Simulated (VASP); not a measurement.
# AlN (P6_3mc) in VASP: electric field gradients with PBE0

Aim: the electric field gradients of AlN with PBE0.

Everything below comes from runs of VASP 6.6.1. Logs are shortened: lines on timing, memory, paths and dates and some standing lists are left out, and cuts for length are marked.

## Step 1: The cell of the first run

It takes space group P6_3mc (No. 186, hexagonal). Conventional cell: a = 3.113 Å, b = 3.113 Å, c = 4.981 Å, α = 90.00°, β = 90.00°, γ = 120.00°. Al (site symmetry 3m) has 4 N at 1.89 to 1.90 Å within 2.5 Å. Within 2.5 Å of N (site symmetry 3m) lie 4 Al at 1.89 to 1.90 Å.

## Step 2: Electric field gradients, PBE0

POSCAR

```
AlN
1.0
    3.1130000000      0.0000000000      0.0000000000
   -1.5565000000      2.6959370820      0.0000000000
    0.0000000000      0.0000000000      4.9810000000
Al N
2 2
Direct
    0.6666666667      0.3333333333      0.4990073174
    0.3333333333      0.6666666667     -0.0009926826
    0.6666666667      0.3333333333      0.8809926826
    0.3333333333      0.6666666667      0.3809926826
```

INCAR.step1

```
PREC = Accurate
ENCUT = 520
ISMEAR = 0
SIGMA = 0.01
LREAL = F
LASPH = T
NELM = 60
ALGO = Normal
ISIF = 2
LWAVE = T
LCHARG = F
GGA = PE
EDIFF = 1E-5
NBANDS = 16
LUSENCCL = F
```

INCAR.step2

```
PREC = Accurate
ENCUT = 520
EDIFF = 1E-8
ISMEAR = 0
SIGMA = 0.01
LREAL = F
LASPH = T
NELM = 60
ALGO = Normal
ISIF = 2
LWAVE = F
LCHARG = F
GGA = PE
LHFCALC = T
AEXX = 0.25
PRECFOCK = Normal
LEFG = T
ISTART = 1
NBANDS = 16
LUSENCCL = F
```

KPOINTS

```
Automatic mesh
0
Gamma
  5 5 3
```

Potentials or basis: VASP PAW PBE potentials, release 64 (Al, N).

On the command line:

```console
$ cat potpaw_PBE.64/Al/POTCAR potpaw_PBE.64/N/POTCAR > POTCAR
$ cp INCAR.step1 INCAR
$ mpirun -np 1 vasp_std > vasp.out
$ cp INCAR.step2 INCAR
$ mpirun -np 1 vasp_std > vasp.out
```

OUTCAR:

```text
PREC = Accurate
   ENCUT = 520
   EDIFF = 1E-8
   ISMEAR = 0
   LREAL = F
   LASPH = T
   NELM = 60
   ISIF = 2
   GGA = PE
   LHFCALC = T
   AEXX = 0.25
   PRECFOCK = Normal
   ISTART = 1

 ion  position               nearest neighbor table
   1  0.667  0.333  0.499-   4 1.89   4 1.89   4 1.89   3 1.90   2 3.07   2 3.07   2 3.07   2 3.07
                             2 3.07   2 3.07
   2  0.333  0.667  0.999-   3 1.89   3 1.89   3 1.89   4 1.90   1 3.07   1 3.07   1 3.07   1 3.07
                             1 3.07   1 3.07
   3  0.667  0.333  0.881-   2 1.89   2 1.89   2 1.89   1 1.90
   4  0.333  0.667  0.381-   1 1.89   1 1.89   1 1.89   2 1.90

  LATTYP: Found a hexagonal cell.
 ALAT       =     3.1130000000
 C/A-ratio  =     1.6000642467

  Lattice vectors:

 A1 = (   3.1130000000,   0.0000000000,   0.0000000000)
 A2 = (  -1.5565000000,   2.6959370820,   0.0000000000)
 A3 = (   0.0000000000,   0.0000000000,   4.9810000000)

Analysis of symmetry for initial positions (statically):
=====================================================================
 Subroutine PRICEL returns:
 Original cell was already a primitive cell.

 Routine SETGRP: Setting up the symmetry group for a
 hexagonal supercell.

 Subroutine GETGRP returns: Found 12 space group operations
 (whereof  6 operations were pure point group operations)
 out of a pool of 24 trial point group operations.

The static configuration has the point symmetry C_3v.
 The point group associated with its full space group is C_6v.

Analysis of symmetry for dynamics (positions and initial velocities):
=====================================================================
 Subroutine PRICEL returns:
 Original cell was already a primitive cell.

 Routine SETGRP: Setting up the symmetry group for a
 hexagonal supercell.

 Subroutine GETGRP returns: Found 12 space group operations
 (whereof  6 operations were pure point group operations)
 out of a pool of 24 trial point group operations.

The dynamic configuration has the point symmetry C_3v.
 The point group associated with its full space group is C_6v.

 Subroutine INISYM returns: Found 12 space group operations
 (whereof  6 operations are pure point group operations),
 and found     1 'primitive' translations

[... 141 lines left out ...]

 val. band max:        4.8535275199   @ k =   0.0000   0.0000   0.0000
 cond. band min:      11.1525160390   @ k =   0.0000   0.0000   0.0000
 fundamental gap:      6.2989885190
 Fermi energy:         4.9417696908

 k-point     1 :       0.0000    0.0000    0.0000
  band No.  band energies     occupation
      1     -11.8810      2.00000
      2      -9.5870      2.00000
      3      -1.6868      2.00000
      4       3.8754      2.00000
      5       3.8754      2.00000
      6       4.6050      2.00000
[... 167 lines left out ...]
      3      -0.9290      2.00000
      4      -0.4308      2.00000
      5       1.0871      2.00000
      6       2.0738      2.00000
[... 8 lines left out ...]
     15      20.6480      0.00000
     16      22.0790      0.00000

------------------------ aborting loop because EDIFF is reached ----------------------------------------

  FORCE on cell =-STRESS in cart. coord.  units (eV):
  Direction    XX          YY          ZZ          XY          YZ          ZX
  --------------------------------------------------------------------------------------
  -------------------------------------------------------------------------------------
  Total       -0.4928968     -0.4928968     -0.4258229      0.0000000      0.0000000      0.0000000
  in kB      -18.8912708    -18.8912708    -16.3205254      0.0000000      0.0000000      0.0000000
  external PRESSURE =     -18.0343557 kB  Pullay stress =       0.0000000 kB

 VOLUME and BASIS-vectors are now :
 -----------------------------------------------------------------------------
  energy-cutoff  :      520.00
  volume of cell :       41.80
      direct lattice vectors                 reciprocal lattice vectors
     3.113000000  0.000000000  0.000000000     0.321233537  0.185464269 -0.000000000
    -1.556500000  2.695937082  0.000000000     0.000000000  0.370928538  0.000000000
     0.000000000  0.000000000  4.981000000     0.000000000 -0.000000000  0.200762899

 POSITION                                       TOTAL-FORCE (eV/Angst)
 -----------------------------------------------------------------------------------
      1.55650      0.89865      2.48556         0.000000     -0.000000      0.000600
     -0.00000      1.79729      4.97606        -0.000000      0.000000      0.000600
      1.55650      0.89865      4.38822        -0.000000      0.000000     -0.000600
     -0.00000      1.79729      1.89772         0.000000      0.000000     -0.000600
 -----------------------------------------------------------------------------------
    total drift:                                0.000000     -0.000000      0.000289

  FREE ENERGIE OF THE ION-ELECTRON SYSTEM (eV)
  ---------------------------------------------------
  free  energy   TOTEN  =       -36.7510992064 eV

  energy  without entropy=      -36.7510992064  energy(sigma->0) =      -36.75109921

 Electric field gradients (V/A^2)
---------------------------------------------------------------------
 ion       V_xx      V_yy      V_zz      V_xy      V_xz      V_yz
---------------------------------------------------------------------
   1      -2.609    -2.609     5.219    -0.000    -0.000     0.000
   2      -2.609    -2.609     5.219    -0.000     0.000    -0.000
   3       0.006     0.006    -0.012    -0.000    -0.000     0.000
   4       0.006     0.006    -0.012    -0.000     0.000    -0.000
---------------------------------------------------------------------

 Electric field gradients after diagonalization (V/A^2)
 (convention: |V_zz| > |V_xx| > |V_yy|)
----------------------------------------------------------------------
 ion       V_xx      V_yy      V_zz     asymmetry (V_yy - V_xx)/ V_zz
----------------------------------------------------------------------
   1      -2.609    -2.609     5.219       0.000
   2      -2.609    -2.609     5.219       0.000
   3       0.006     0.006    -0.012       0.031
   4       0.006     0.006    -0.012       0.031
----------------------------------------------------------------------

           NMR quadrupolar parameters

 Cq : quadrupolar parameter    Cq=e*Q*V_zz/h
 eta: asymmetry parameters     (V_yy - V_xx)/ V_zz
 Q  : nuclear electric quadrupole moment in mb (millibarn)
----------------------------------------------------------------------
 ion       Cq(MHz)       eta       Q (mb)
----------------------------------------------------------------------
   1       0.013       0.000       1.000
   2       0.013       0.000       1.000
   3      -0.000       0.031       1.000
   4      -0.000       0.031       1.000
----------------------------------------------------------------------
```

OUTCAR.step1:

```text
PREC = Accurate
   ENCUT = 520
   ISMEAR = 0
   LREAL = F
[... 408 lines left out ...]
      1.55650      0.89865      2.48556         0.000000      0.000000     -0.003630
     -0.00000      1.79729      4.97606        -0.000000      0.000000     -0.003630
      1.55650      0.89865      4.38822         0.000000      0.000000      0.003630
     -0.00000      1.79729      1.89772        -0.000000      0.000000      0.003630
 -----------------------------------------------------------------------------------
    total drift:                               -0.000000      0.000000      0.000580

  FREE ENERGIE OF THE ION-ELECTRON SYSTEM (eV)
  ---------------------------------------------------
  free  energy   TOTEN  =       -29.7646259070 eV

  energy  without entropy=      -29.7646259070  energy(sigma->0) =      -29.76462591
```

It used 220 s of CPU time on 1 × NVIDIA H100 80GB with 1 thread of AMD EPYC 7R13 Processor (Zen 3), with other jobs on the host.

Results:

```
Free energy            : -36.7511 eV
Pressure               : -1.8 GPa
Band gap on the k mesh : 6.30 eV, direct
```

Levels at points of the mesh, in eV from the valence-band top:
```
           k point  band 4  band 5  band 6  band 7  band 8  band 9  band 10  band 11  band 12  band 13
(0.00, 0.00, 0.00)   -0.98   -0.98   -0.25   -0.25    0.00    6.30     8.87    13.24    13.53    13.53
```

Electric field gradients, principal values (V/Å²):
```
atom   least  middle  greatest (by size)
1 Al  -2.609  -2.609               5.219
2 Al  -2.609  -2.609               5.219
 3 N   0.006   0.006              -0.012
 4 N   0.006   0.006              -0.012
```

Caveat: the k points lie up to 0.47 Å⁻¹ apart; without QUAD_EFG the Cq values of the log hold for a quadrupole moment of 1 mb, not for the nuclei; the PAW data sets were made with another functional, which shifts forces and pressure a little.
